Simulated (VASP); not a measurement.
Wanted: the native input for a VASP 6.6.1 run.

- Task: single point
- Functional: LDA
- Potentials or basis: VASP PAW PBE potentials, release 64 (Tb_3, S), 4f in core
- Cutoff: 900 eV
- k mesh: 9 × 9 × 9
- Occupations: gaussian, width 0.02 eV
- Spin: collinear spin, ferromagnetic start
- Starting moments: [6.0, 0.0] μB
- Further INCAR settings: ADDGRID = False; ALGO = Normal; EDIFF = 1e-08; NBANDS = 18

The structure of TbS lies in POSCAR:

```
TbS
1.0
    0.0000000000      2.7580000000      2.7580000000
    2.7580000000      0.0000000000      2.7580000000
    2.7580000000      2.7580000000      0.0000000000
Tb S
1 1
Direct
    0.0000000000      0.0000000000      0.0000000000
    0.5000000000      0.5000000000      0.5000000000
```

These files were run (other wordings do the same):

INCAR

```
ADDGRID = False ; ALGO = Normal
EDIFF = 1E-8 ; ENCUT = 900
GGA = CA ; ISIF = 2
ISMEAR = 0 ; ISPIN = 2
LASPH = True ; LCHARG = False
LMAXMIX = 6 ; LORBIT = 11
LREAL = False ; LWAVE = False
MAGMOM = 6 0 ; NBANDS = 18
NELM = 100 ; PREC = Accurate
SIGMA = 0.02
```

KPOINTS

```
k-points
0
Gamma
  9 9 9
```

Potentials or basis: VASP PAW PBE potentials, release 64 (Tb_3, S), 4f in core.

Command:

```sh
$ cat potpaw_PBE.64/Tb_3/POTCAR potpaw_PBE.64/S/POTCAR > POTCAR
$ mpirun -np 1 vasp_std > vasp.out
```

It gave:

- Pressure: -4.5 GPa
- Band gap on the k mesh: none (metal or under the smearing width)
- Net moment: 0.00 μB per cell
- Valence electrons inside the program's atomic spheres: Tb 8.07; S 3.74

Caveat: the magnetic or orbital state may not be the lowest; the PAW data sets were made with another functional, which shifts forces and pressure a little; spin-orbit coupling is left out, which moves the levels of the heavy elements; the 4f electrons are frozen in the core as for a trivalent ion, so they carry no moment and show no levels.

Run time: 67 s on 1 thread of Intel(R) Xeon(R) Platinum 8559C (Emerald Rapids) (shared host), peak memory 0.28 GiB.
